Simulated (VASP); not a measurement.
# Li3Mg (P1) in VASP: single point with PBEsol

Aim: the single point of Li3Mg with PBEsol.

Everything below comes from runs of VASP 6.6.1. Logs are shortened: lines on timing, memory, paths and dates and some standing lists are left out, and cuts for length are marked.

## 1. The cell of the first run

The typed cell holds 4 atoms: a = 3.224 Å, b = 5.036 Å, c = 5.390 Å, α = 84.41°, β = 89.72°, γ = 83.29°.

## 2. Single point, PBEsol (strained and its atoms moved)

The input, INCAR:

```
SYSTEM = Li3Mg
PREC = Accurate
ENCUT = 520
EDIFF = 1E-7
ISMEAR = 0
SIGMA = 0.1
LREAL = .False.
LASPH = .True.
NELM = 80
ALGO = Fast
ISIF = 2
LWAVE = .False.
LCHARG = .False.
GGA = PS
NBANDS = 14
```

The input, KPOINTS:

```
Automatic mesh
0
Gamma
  12 8 8
  0 0 0
```

The input, POSCAR:

```
Li3Mg
1.0
    3.2183724789      0.1830753138      0.0033868933
    0.3033160272      5.0205374349      0.2486180370
    0.0058574068      0.2595200617      5.3838011978
Li Mg
3 1
Direct
    0.0020712787     -0.0048939056      0.9941616530
    0.4900631059      0.0032560099      0.4899660137
    0.5008521083      0.5040433076      0.8397686375
    0.0070135070      0.4975926099      0.3427725908
```

Potentials or basis: VASP PAW PBE potentials, release 64 (Li_sv, Mg).

Launch:

```bash
cat potpaw_PBE.64/Li_sv/POTCAR potpaw_PBE.64/Mg/POTCAR > POTCAR
mpirun -np 1 vasp_std > vasp.out
```

OUTCAR:

```text
SYSTEM = Li3Mg
   PREC = Accurate
   ENCUT = 520
   EDIFF = 1E-7
   ISMEAR = 0
   LREAL = .False.
   LASPH = .True.
   NELM = 80
   ISIF = 2
   GGA = PS

 ion  position               nearest neighbor table
   1  0.002  0.995  0.994-   4 2.98
   2  0.490  0.003  0.490-   4 2.82   4 3.05
   3  0.501  0.504  0.840-   4 3.13   4 3.13
   4  0.007  0.498  0.343-   2 2.82   1 2.98   2 3.05   3 3.13   3 3.13

  LATTYP: Found a triclinic cell.
 ALAT       =     6.2883528891
 B/A-ratio  =     0.5126266254
 C/A-ratio  =     0.8571490472
 COS(alpha) =     0.0048688418
 COS(beta)  =     0.0804793844
 COS(gamma) =     0.6061673166

  Lattice vectors:

 A1 = (  -3.5216885061,  -5.2036127487,  -0.2520049303)
 A2 = (  -3.2183724789,  -0.1830753138,  -0.0033868933)
 A3 = (  -0.0058574068,  -0.2595200617,  -5.3838011978)

Analysis of symmetry for initial positions (statically):
=====================================================================
 Subroutine PRICEL returns:
 Original cell was already a primitive cell.

 Routine SETGRP: Setting up the symmetry group for a
 triclinic supercell.

 Subroutine GETGRP returns: Found  1 space group operations
 (whereof  1 operations were pure point group operations)
 out of a pool of  2 trial point group operations.

The static configuration has the point symmetry C_1 .

Analysis of symmetry for dynamics (positions and initial velocities):
=====================================================================
 Subroutine PRICEL returns:
 Original cell was already a primitive cell.

 Routine SETGRP: Setting up the symmetry group for a
 triclinic supercell.

 Subroutine GETGRP returns: Found  1 space group operations
 (whereof  1 operations were pure point group operations)
 out of a pool of  2 trial point group operations.

The dynamic configuration has the point symmetry C_1 .

 Subroutine INISYM returns: Found  1 space group operations
 (whereof  1 operations are pure point group operations),
 and found     1 'primitive' translations

----------------------------------------------------------------------------------------

                                     Primitive cell

  volume of cell :      86.4851

  direct lattice vectors                    reciprocal lattice vectors
     3.218372479  0.183075314  0.003386893     0.311788577 -0.018864957  0.000570148
     0.303316027  5.020537435  0.248618037    -0.011386500  0.200347408 -0.009645133
     0.005857407  0.259520062  5.383801198     0.000329673 -0.009239956  0.186187414

  length of vectors
     3.223577121  5.035832372  5.390055687     0.312359294  0.200902376  0.186416841

  position of ions in fractional coordinates (direct lattice)
     0.002071279  0.995106094  0.994161653
     0.490063106  0.003256010  0.489966014
     0.500852108  0.504043308  0.839768638
     0.007013507  0.497592610  0.342772591

  ion indices of the primitive-cell ions
   primitive index   ion index
                 1           1
                 2           2
                 3           3
                 4           4

----------------------------------------------------------------------------------------

 KPOINTS: Automatic mesh

Automatic generation of k-mesh.
 Grid dimensions read from file:
 generate k-points for:   12    8    8

 Generating k-lattice:

  Cartesian coordinates                     Fractional coordinates (reciprocal lattice)
     0.025982381 -0.001572080  0.000047512     0.083333333  0.000000000  0.000000000
    -0.001423312  0.025043426 -0.001205642    -0.000000000  0.125000000  0.000000000
     0.000041209 -0.001154994  0.023273427    -0.000000000 -0.000000000  0.125000000

  Length of vectors
     0.026029941  0.025112797  0.023302105

  Shift w.r.t. Gamma in fractional coordinates (k-lattice)
     0.000000000  0.000000000  0.000000000

 Subroutine IBZKPT returns following result:
 ===========================================

 Found    388 irreducible k-points:

 Following reciprocal coordinates:
            Coordinates               Weight
  0.000000  0.000000  0.000000      1.000000
  0.083333  0.000000  0.000000      2.000000
  0.166667  0.000000 -0.000000      2.000000
  0.250000  0.000000  0.000000      2.000000
  0.333333  0.000000  0.000000      2.000000
  0.416667  0.000000  0.000000      2.000000
[... 16 lines left out ...]
  0.250000  0.250000 -0.000000      2.000000
  0.333333  0.250000  0.000000      2.000000
 [... further k-points ...]
   k-points           NKPTS =    388   k-points in BZ     NKDIM =    388   number of bands    NBANDS=     14
   number of dos      NEDOS =    301   number of ions     NIONS =      4
   total plane-waves  NPLWV =  38400
   dimension x,y,z NGX =    24 NGY =   40 NGZ =   40
   dimension x,y,z NGXF=    48 NGYF=   80 NGZF=   80
   ions per type =               3   1
   NGX,Y,Z   is equivalent  to a cutoff of  12.38, 13.21, 12.34 a.u.
   NGXF,Y,Z  is equivalent  to a cutoff of  24.75, 26.41, 24.67 a.u.
 SYSTEM =  Li3Mg
   PREC   = accura    normal or accurate (medium, high low for compatibility)
   ISTART =      0    job   : 0-new  1-cont  2-samecut
   ICHARG =      2    charge: 1-file 2-atom 10-const
   ISPIN  =      1    spin polarized calculation?
   LNONCOLLINEAR =      F non collinear calculations
   LSORBIT =      F    spin-orbit coupling
   LASPH  =      T    aspherical Exc in radial PAW
   ENCUT  =  520.0 eV  38.22 Ry    6.18 a.u.   5.99  9.36 10.02*2*pi/ulx,y,z
   NELM   =     80;   NELMIN=  2; NELMDL= -5     # of ELM steps
   EDIFF  = 0.1E-06   stopping-criterion for ELM
   LREAL  =      F    real-space projection
   EDIFFG = 0.1E-05   stopping-criterion for IOM
   NSW    =      0    number of steps for IOM
   IBRION =     -1    ionic relax: 0-MD 1-quasi-New 2-CG
   NFREE  =      0    steps in history (QN), initial steepest desc. (CG)
   ISIF   =      2    stress and relaxation
   ISYM   =      2    0-nonsym 1-usesym 2-fastsym
   POTIM  = 0.5000    time-step for ionic-motion
   TEBEG  =    0.0;   TEEND  =   0.0 temperature during run
   PSTRESS=    0.0 pullay stress
   NELECT =      11.0000    total number of electrons
   NUPDOWN=      -1.0000    fix difference up-down
   EMIN   =  10.00;   EMAX   =-10.00  energy-range for DOS
   EFERMI =   0.00;   METHOD = LEGACY
   ISMEAR =     0;   SIGMA  =   0.10  broadening in eV -4-tet -1-fermi 0-gaus
   EFERMI_NEDOS =   21; number of points for ismear=-14 and -15
   IALGO  =     68    algorithm
   IMIX   =      4    mixing-type and parameters
     AMIX     =   0.40;   BMIX     =  1.00
     AMIX_MAG =   1.60;   BMIX_MAG =  1.00
  volume/ion in A,a.u.               =      21.62       145.91
  Fermi-wavevector in a.u.,A,eV,Ry     =   0.823301  1.555813  9.222365  0.677825
  Thomas-Fermi vector in A             =   1.934787
   LORBIT       =      0    0 simple, 1 ext, 2 COOP (PROOUT), +10 PAW based schemes
   GGA     = PS    functional components
   LHFCALC =     F    Hartree Fock is set to
   AEXX    =    0.0000 exact exchange contribution
   IVDW    =     0    specifies the selected vdW correction
   LEPSILON=     F    determine dielectric tensor
   LRPA    =     F    only Hartree local field effects (RPA)
 non-spin polarized calculation
 RMM-DIIS sequential band-by-band and
 Gauss-broadening in eV      SIGMA  =   0.10
  energy-cutoff  :      520.00
  volume of cell :       86.49
 maximum number of plane-waves:      2358
   NGX = 11   NGY = 19   NGZ = 21

 number of electron      10.9999998 magnetization

 Free energy of the ion-electron system (eV)
  ---------------------------------------------------
  ext. energy  EPLUGINS =         0.00000000
  ---------------------------------------------------
  free energy    TOTEN  =        -7.65348634 eV

  energy without entropy =       -7.64443150  energy(sigma->0) =       -7.64895892

 E-fermi :   0.9815     XC(G=0):  -7.3649

 val. band max:        0.9792489966   @ k =   0.5000   0.2500   0.5000
 cond. band min:       0.9820281020   @ k =  -0.3333   0.3750   0.5000
 fundamental gap:      0.0027791054
 Fermi energy:         0.9814846405

 k-point     1 :       0.0000    0.0000    0.0000
  band No.  band energies     occupation
      1     -45.0318      2.00000
      2     -44.8801      2.00000
      3     -44.8631      2.00000
      4      -3.6738      2.00000
      5       0.4619      2.00000
      6       0.7619      1.99810
      7       1.4203      0.00000
      8       3.0525      0.00000
      9       4.7828      0.00000
     10       6.0485      0.00000
     11       6.9987      0.00000
     12       8.2774      0.00000
     13       8.3320      0.00000
     14      11.6551      0.00000

 k-point     2 :       0.0833    0.0000    0.0000
  band No.  band energies     occupation
      1     -45.0316      2.00000
      2     -44.8799      2.00000
      3     -44.8629      2.00000
      4      -3.5846      2.00000
      5       0.5558      2.00000
      6       0.8481      1.94068
      7       1.5001      0.00000
      8       3.1146      0.00000
      9       4.8565      0.00000
     10       5.9924      0.00000
     11       6.7620      0.00000
     12       7.1873      0.00000
     13       9.4776      0.00000
     14      10.8871      0.00000

 k-point     3 :       0.1667    0.0000   -0.0000
  band No.  band energies     occupation
      1     -45.0309      2.00000
      2     -44.8794      2.00000
      3     -44.8623      2.00000
      4      -3.3175      2.00000
      5       0.8362      1.96008
      6       1.1053      0.07998
      7       1.7366      0.00000
      8       3.2941      0.00000
      9       4.8727      0.00000
     10       5.1034      0.00000
     11       6.4862      0.00000
     12       7.2996      0.00000
     13       9.4470      0.00000
     14       9.8397      0.00000

 k-point     4 :       0.2500    0.0000    0.0000
  band No.  band energies     occupation
      1     -45.0299      2.00000
      2     -44.8786      2.00000
      3     -44.8615      2.00000
      4      -2.8748      2.00000
      5       1.2939      0.00001
      6       1.5280      0.00000
      7       2.1188      0.00000
      8       3.3805      0.00000
      9       3.5916      0.00000
     10       5.4039      0.00000
     11       6.6298      0.00000
     12       7.5094      0.00000
     13       8.1811      0.00000
     14       8.3457      0.00000

 k-point     5 :       0.3333    0.0000    0.0000
  band No.  band energies     occupation
      1     -45.0290      2.00000
      2     -44.8778      2.00000
      3     -44.8606      2.00000
      4      -2.2606      2.00000
      5       1.6977      0.00000
      6       2.0834      0.00000
      7       2.2635      0.00000
      8       2.6177      0.00000
      9       3.8846      0.00000
     10       5.5759      0.00000
     11       6.4199      0.00000
[... 276 lines left out ...]
 k-point    22 :       0.1667    0.2500   -0.0000
  band No.  band energies     occupation
      1     -45.0309      2.00000
      2     -44.8793      2.00000
      3     -44.8625      2.00000
      4      -3.1093      2.00000
      5      -0.0712      2.00000
      6       1.0099      0.68758
      7       1.9150      0.00000
      8       3.9246      0.00000
      9       4.9308      0.00000
     10       5.1751      0.00000
     11       6.5769      0.00000
     12       7.2557      0.00000
     13       9.2228      0.00000
     14      10.3363      0.00000

 k-point    23 :       0.2500    0.2500   -0.0000
  band No.  band energies     occupation
      1     -45.0300      2.00000
      2     -44.8784      2.00000
      3     -44.8616      2.00000
      4      -2.6950      2.00000
      5       0.4495      2.00000
      6       1.4510      0.00000
      7       2.2280      0.00000
      8       3.5932      0.00000
      9       4.8145      0.00000
     10       5.0773      0.00000
     11       6.0522      0.00000
     12       6.5061      0.00000
     13       8.6387      0.00000
     14       9.1669      0.00000

 k-point    24 :       0.3333    0.2500    0.0000
  band No.  band energies     occupation
      1     -45.0291      2.00000
      2     -44.8776      2.00000
      3     -44.8608      2.00000
      4      -2.1104      2.00000
      5       1.1313      0.03409
      6       2.0209      0.00000
      7       2.3630      0.00000
      8       2.6524      0.00000
      9       4.4936      0.00000
     10       5.2729      0.00000
     11       5.7643      0.00000
     12       6.9515      0.00000
     13       7.0802      0.00000
     14       7.9744      0.00000

 [... further k-points ...]

------------------------ aborting loop because EDIFF is reached ----------------------------------------

  FORCE on cell =-STRESS in cart. coord.  units (eV):
  Direction    XX          YY          ZZ          XY          YZ          ZX
  --------------------------------------------------------------------------------------
  -------------------------------------------------------------------------------------
  Total       -1.1082920      0.0695304     -0.8287477     -0.5825852     -0.3567047     -0.0106806
  in kB      -20.5316419      1.2880837    -15.3529488    -10.7926718     -6.6081257     -0.1978641
  external PRESSURE =     -11.5321690 kB  Pullay stress =       0.0000000 kB

 VOLUME and BASIS-vectors are now :
 -----------------------------------------------------------------------------
  energy-cutoff  :      520.00
  volume of cell :       86.49
      direct lattice vectors                 reciprocal lattice vectors
     3.218372479  0.183075314  0.003386893     0.311788577 -0.018864957  0.000570148
     0.303316027  5.020537435  0.248618037    -0.011386500  0.200347408 -0.009645133
     0.005857407  0.259520062  5.383801198     0.000329673 -0.009239956  0.186187414

 POSITION                                       TOTAL-FORCE (eV/Angst)
 -----------------------------------------------------------------------------------
      0.31432      5.25435      5.59978         0.009881      0.112687     -0.024670
      1.58106      0.23322      2.64035         0.106349     -0.126440      0.012482
      1.76973      2.84020      4.64816        -0.000447     -0.045378      0.008471
      0.17551      2.58842      1.96915        -0.115783      0.059132      0.003717
 -----------------------------------------------------------------------------------
    total drift:                                0.000322     -0.000622      0.001157

  FREE ENERGIE OF THE ION-ELECTRON SYSTEM (eV)
  ---------------------------------------------------
  free  energy   TOTEN  =        -7.6534863389 eV

  energy  without entropy=       -7.6444315019  energy(sigma->0) =       -7.64895892
```

Run time: 18 min. Hardware: 1 thread of Oxide Virtual Turin-like, shared host; peak memory 0.48 GiB.

Results:

| Property | Result |
| --- | --- |
| Free energy | -7.6535 eV |
| Largest force | 0.166 eV/Å |
| Band gap on the k mesh | zero (an odd number of electrons rules out a gap without spin polarisation) |

Forces in eV/Å, atoms in the order of the input:
```
Li   0.010  0.113 -0.025
Li   0.106 -0.126  0.012
Li   0.000 -0.045  0.008
Mg  -0.116  0.059  0.004
```

Caveat: the cell differs from its parent crystal (strained and its atoms moved); the cutoff is under 1.25 times the usual one of these potentials, so pressure, stress and relaxed cells hold a basis-set (Pulay) error; the PAW data sets were made with another functional, which shifts forces and pressure a little.
